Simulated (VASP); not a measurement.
# TiAs (P6_3/mmc) in VASP: notebook

TiAs is run at these levels: r2SCAN; tasks: single point.

All numbers are computed with VASP 6.6.1; they aren't measurements. Logs are shortened: lines on timing, memory, paths and dates and some standing lists are left out, and cuts for length are marked.

### 1 The cell of the first run

Symmetry: P6_3/mmc, No. 194, hexagonal system. Conventional cell: a = 3.820 Å, b = 3.820 Å, c = 6.134 Å, α = 90.00°, β = 90.00°, γ = 120.00°. Within 3.5 Å of Ti (site symmetry -3m) lie 6 As at 2.69 Å and 2 Ti at 3.07 Å. Within 3.5 Å of As (site symmetry -6m2) lie 6 Ti at 2.69 Å.

### 2 Single point, r2SCAN (19.38 Å³/atom)

Contents of POSCAR:

```
TiAs
1.0
    3.8202898390      0.0000000000      0.0000000000
   -1.9101449195      3.3084680504      0.0000000000
    0.0000000000      0.0000000000      6.1337431244
Ti As
2 2
Direct
    0.0000000000      0.0000000000      0.5000000000
    0.0000000000      0.0000000000      0.0000000000
    0.6666666667      0.3333333333      0.7500000000
    0.3333333333      0.6666666667      0.2500000000
```

Contents of INCAR.step1:

```
SYSTEM = TiAs
PREC = Accurate
ENCUT = 520
ISMEAR = 0
SIGMA = 0.1
LREAL = .False.
LASPH = .True.
NELM = 60
NBANDS = 25
GGA = PE
ALGO = Normal
EDIFF = 1E-4
LWAVE = .True.
LCHARG = .False.
```

Contents of INCAR.step2:

```
SYSTEM = TiAs
PREC = Accurate
ENCUT = 520
EDIFF = 1E-6
ISMEAR = 0
SIGMA = 0.1
LREAL = .False.
LASPH = .True.
NELM = 60
ALGO = Normal
ISIF = 2
LWAVE = .False.
LCHARG = .False.
METAGGA = R2SCAN
LMIXTAU = .True.
NBANDS = 25
ISTART = 1
```

Contents of KPOINTS:

```
Automatic mesh
0
Gamma
  12 12 8
  0 0 0
```

Potentials or basis: VASP PAW PBE potentials, release 64 (Ti_sv, As).

Started as:

```sh
cat potpaw_PBE.64/Ti_sv/POTCAR potpaw_PBE.64/As/POTCAR > POTCAR
cp INCAR.step1 INCAR
mpirun -np 1 vasp_std > vasp.out
cp INCAR.step2 INCAR
mpirun -np 1 vasp_std > vasp.out
```

OUTCAR:

```text
SYSTEM = TiAs
   PREC = Accurate
   ENCUT = 520
   EDIFF = 1E-6
   ISMEAR = 0
   LREAL = .False.
   LASPH = .True.
   NELM = 60
   ISIF = 2
   METAGGA = R2SCAN
   ISTART = 1

 ion  position               nearest neighbor table
   1  0.000  0.000  0.500-   3 2.69   4 2.69   3 2.69   4 2.69   3 2.69   4 2.69
   2  0.000  0.000  0.000-   3 2.69   4 2.69   3 2.69   4 2.69   3 2.69   4 2.69
   3  0.667  0.333  0.750-   1 2.69   2 2.69   1 2.69   2 2.69   1 2.69   2 2.69
   4  0.333  0.667  0.250-   1 2.69   2 2.69   1 2.69   2 2.69   1 2.69   2 2.69

  LATTYP: Found a hexagonal cell.
 ALAT       =     3.8202898390
 C/A-ratio  =     1.6055700962

  Lattice vectors:

 A1 = (   3.8202898390,   0.0000000000,   0.0000000000)
 A2 = (  -1.9101449195,   3.3084680504,   0.0000000000)
 A3 = (   0.0000000000,   0.0000000000,   6.1337431244)

Analysis of symmetry for initial positions (statically):
=====================================================================
 Subroutine PRICEL returns:
 Original cell was already a primitive cell.

 Routine SETGRP: Setting up the symmetry group for a
 hexagonal supercell.

 Subroutine GETGRP returns: Found 24 space group operations
 (whereof 12 operations were pure point group operations)
 out of a pool of 24 trial point group operations.

The static configuration has the point symmetry D_3d.
 The point group associated with its full space group is D_6h.

Analysis of symmetry for dynamics (positions and initial velocities):
=====================================================================
 Subroutine PRICEL returns:
 Original cell was already a primitive cell.

 Routine SETGRP: Setting up the symmetry group for a
 hexagonal supercell.

 Subroutine GETGRP returns: Found 24 space group operations
 (whereof 12 operations were pure point group operations)
 out of a pool of 24 trial point group operations.

The dynamic configuration has the point symmetry D_3d.
 The point group associated with its full space group is D_6h.

 Subroutine INISYM returns: Found 24 space group operations
 (whereof 12 operations are pure point group operations),
 and found     1 'primitive' translations

----------------------------------------------------------------------------------------

                                     Primitive cell

  volume of cell :      77.5263

  direct lattice vectors                    reciprocal lattice vectors
[... 91 lines left out ...]
   EDIFF  = 0.1E-05   stopping-criterion for ELM
   LREAL  =      F    real-space projection
   EDIFFG = 0.1E-04   stopping-criterion for IOM
   NSW    =      0    number of steps for IOM
   IBRION =     -1    ionic relax: 0-MD 1-quasi-New 2-CG
   NFREE  =      0    steps in history (QN), initial steepest desc. (CG)
   ISIF   =      2    stress and relaxation
   ISYM   =      2    0-nonsym 1-usesym 2-fastsym
   POTIM  = 0.5000    time-step for ionic-motion
   TEBEG  =    0.0;   TEEND  =   0.0 temperature during run
   PSTRESS=    0.0 pullay stress
   NELECT =      34.0000    total number of electrons
   NUPDOWN=      -1.0000    fix difference up-down
   EMIN   =  10.00;   EMAX   =-10.00  energy-range for DOS
   EFERMI =   0.00;   METHOD = LEGACY
   ISMEAR =     0;   SIGMA  =   0.10  broadening in eV -4-tet -1-fermi 0-gaus
   EFERMI_NEDOS =   21; number of points for ismear=-14 and -15
   IALGO  =     38    algorithm
   IMIX   =      4    mixing-type and parameters
     AMIX     =   0.40;   BMIX     =  1.00
     AMIX_MAG =   1.60;   BMIX_MAG =  1.00
  volume/ion in A,a.u.               =      19.38       130.79
  Fermi-wavevector in a.u.,A,eV,Ry     =   1.243803  2.350446 21.048830  1.547045
  Thomas-Fermi vector in A             =   2.378097
   LORBIT       =      0    0 simple, 1 ext, 2 COOP (PROOUT), +10 PAW based schemes
   METAGGA = R2SCAN    functional components
   LHFCALC =     F    Hartree Fock is set to
   AEXX    =    0.0000 exact exchange contribution
   IVDW    =     0    specifies the selected vdW correction
   LEPSILON=     F    determine dielectric tensor
   LRPA    =     F    only Hartree local field effects (RPA)
 non-spin polarized calculation
 Gauss-broadening in eV      SIGMA  =   0.10
  energy-cutoff  :      520.00
  volume of cell :       77.53
 maximum number of plane-waves:      2112
   NGX = 15   NGY = 15   NGZ = 23

 number of electron      34.0000000 magnetization

 Free energy of the ion-electron system (eV)
  ---------------------------------------------------
  ext. energy  EPLUGINS =         0.00000000
  ---------------------------------------------------
  free energy    TOTEN  =       -59.35084039 eV

  energy without entropy =      -59.33508905  energy(sigma->0) =      -59.34296472

 E-fermi :   6.8106     XC(G=0): -11.2526

 val. band max:        6.8034150820   @ k =   0.1667   0.1667   0.5000
 cond. band min:       6.8175725548   @ k =   0.3333   0.1667   0.5000
 fundamental gap:      0.0141574728
 Fermi energy:         6.8106237276

 k-point     1 :       0.0000    0.0000    0.0000
  band No.  band energies     occupation
      1     -53.3006      2.00000
      2     -53.2777      2.00000
      3     -28.5638      2.00000
      4     -28.5637      2.00000
      5     -28.5389      2.00000
      6     -28.5388      2.00000
[... 661 lines left out ...]
     24       9.2103      0.00000
     25      10.3821      0.00000

 [... further k-points ...]

------------------------ aborting loop because EDIFF is reached ----------------------------------------

  FORCE on cell =-STRESS in cart. coord.  units (eV):
  Direction    XX          YY          ZZ          XY          YZ          ZX
  --------------------------------------------------------------------------------------
  -------------------------------------------------------------------------------------
  Total       -4.5310471     -4.5310471     -4.4968200      0.0000000      0.0000000      0.0000000
  in kB      -93.6397658    -93.6397658    -92.9324203      0.0000000      0.0000000      0.0000000
  external PRESSURE =     -93.4039840 kB  Pullay stress =       0.0000000 kB

 VOLUME and BASIS-vectors are now :
 -----------------------------------------------------------------------------
  energy-cutoff  :      520.00
  volume of cell :       77.53
      direct lattice vectors                 reciprocal lattice vectors
     3.820289839  0.000000000  0.000000000     0.261760244  0.151127347  0.000000000
    -1.910144919  3.308468050  0.000000000     0.000000000  0.302254695  0.000000000
     0.000000000  0.000000000  6.133743124     0.000000000  0.000000000  0.163032585

 POSITION                                       TOTAL-FORCE (eV/Angst)
 -----------------------------------------------------------------------------------
      0.00000      0.00000      3.06687        -0.000000      0.000000     -0.000000
      0.00000      0.00000      0.00000        -0.000000      0.000000     -0.000000
      1.91014      1.10282      4.60031        -0.000000      0.000000      0.000000
     -0.00000      2.20565      1.53344         0.000000      0.000000      0.000000
 -----------------------------------------------------------------------------------
    total drift:                               -0.000000      0.000000      0.000000

  FREE ENERGIE OF THE ION-ELECTRON SYSTEM (eV)
  ---------------------------------------------------
  free  energy   TOTEN  =       -59.3508403885 eV

  energy  without entropy=      -59.3350890500  energy(sigma->0) =      -59.34296472
```

OSZICAR.step1:

```text
N       E                     dE             d eps       ncg     rms          rms(c)
DAV:   1     0.350931531435E+03    0.35093E+03   -0.16146E+04  4750   0.143E+03
DAV:   2     0.556347742651E+01   -0.34537E+03   -0.33523E+03  4806   0.421E+02
DAV:   3    -0.304986627815E+02   -0.36062E+02   -0.35364E+02  7994   0.121E+02
DAV:   4    -0.330246531816E+02   -0.25260E+01   -0.25123E+01  6918   0.271E+01
DAV:   5    -0.331609748092E+02   -0.13632E+00   -0.13629E+00  6700   0.508E+00    0.143E+01
DAV:   6    -0.288727312001E+02    0.42882E+01   -0.28811E+01  6270   0.416E+01    0.532E+00
DAV:   7    -0.285379486776E+02    0.33478E+00   -0.43855E+00  6095   0.168E+01    0.275E+00
DAV:   8    -0.285395371434E+02   -0.15885E-02   -0.72890E-01  6322   0.661E+00    0.156E+00
DAV:   9    -0.284953817789E+02    0.44155E-01   -0.24890E-01  6010   0.433E+00    0.295E-01
DAV:  10    -0.284958195933E+02   -0.43781E-03   -0.76859E-03  6851   0.637E-01    0.111E-01
DAV:  11    -0.284960412359E+02   -0.22164E-03   -0.26987E-03  6177   0.327E-01    0.924E-02
DAV:  12    -0.284959081310E+02    0.13310E-03   -0.73376E-04  5263   0.216E-01    0.127E-02
DAV:  13    -0.284959038527E+02    0.42784E-05   -0.27461E-05  2737   0.569E-02
   1 F= -.28495904E+02 E0= -.28486940E+02  d E =-.179280E-01
```

Run time: 26 min. Hardware: 1 thread of Intel Xeon 8259CL, shared host; peak memory 0.28 GiB.

Results:

```yaml
Free_energy: -59.3508 eV
Pressure: -9.3 GPa
Band_gap_on_the_k_mesh: zero (bands 17 and 18 overlap by 0.65 eV)
```

Caveat: the cell stands under tension; the PAW data sets were made with another functional, which shifts forces and pressure a little.

(Part 1 of 2 ends here.)
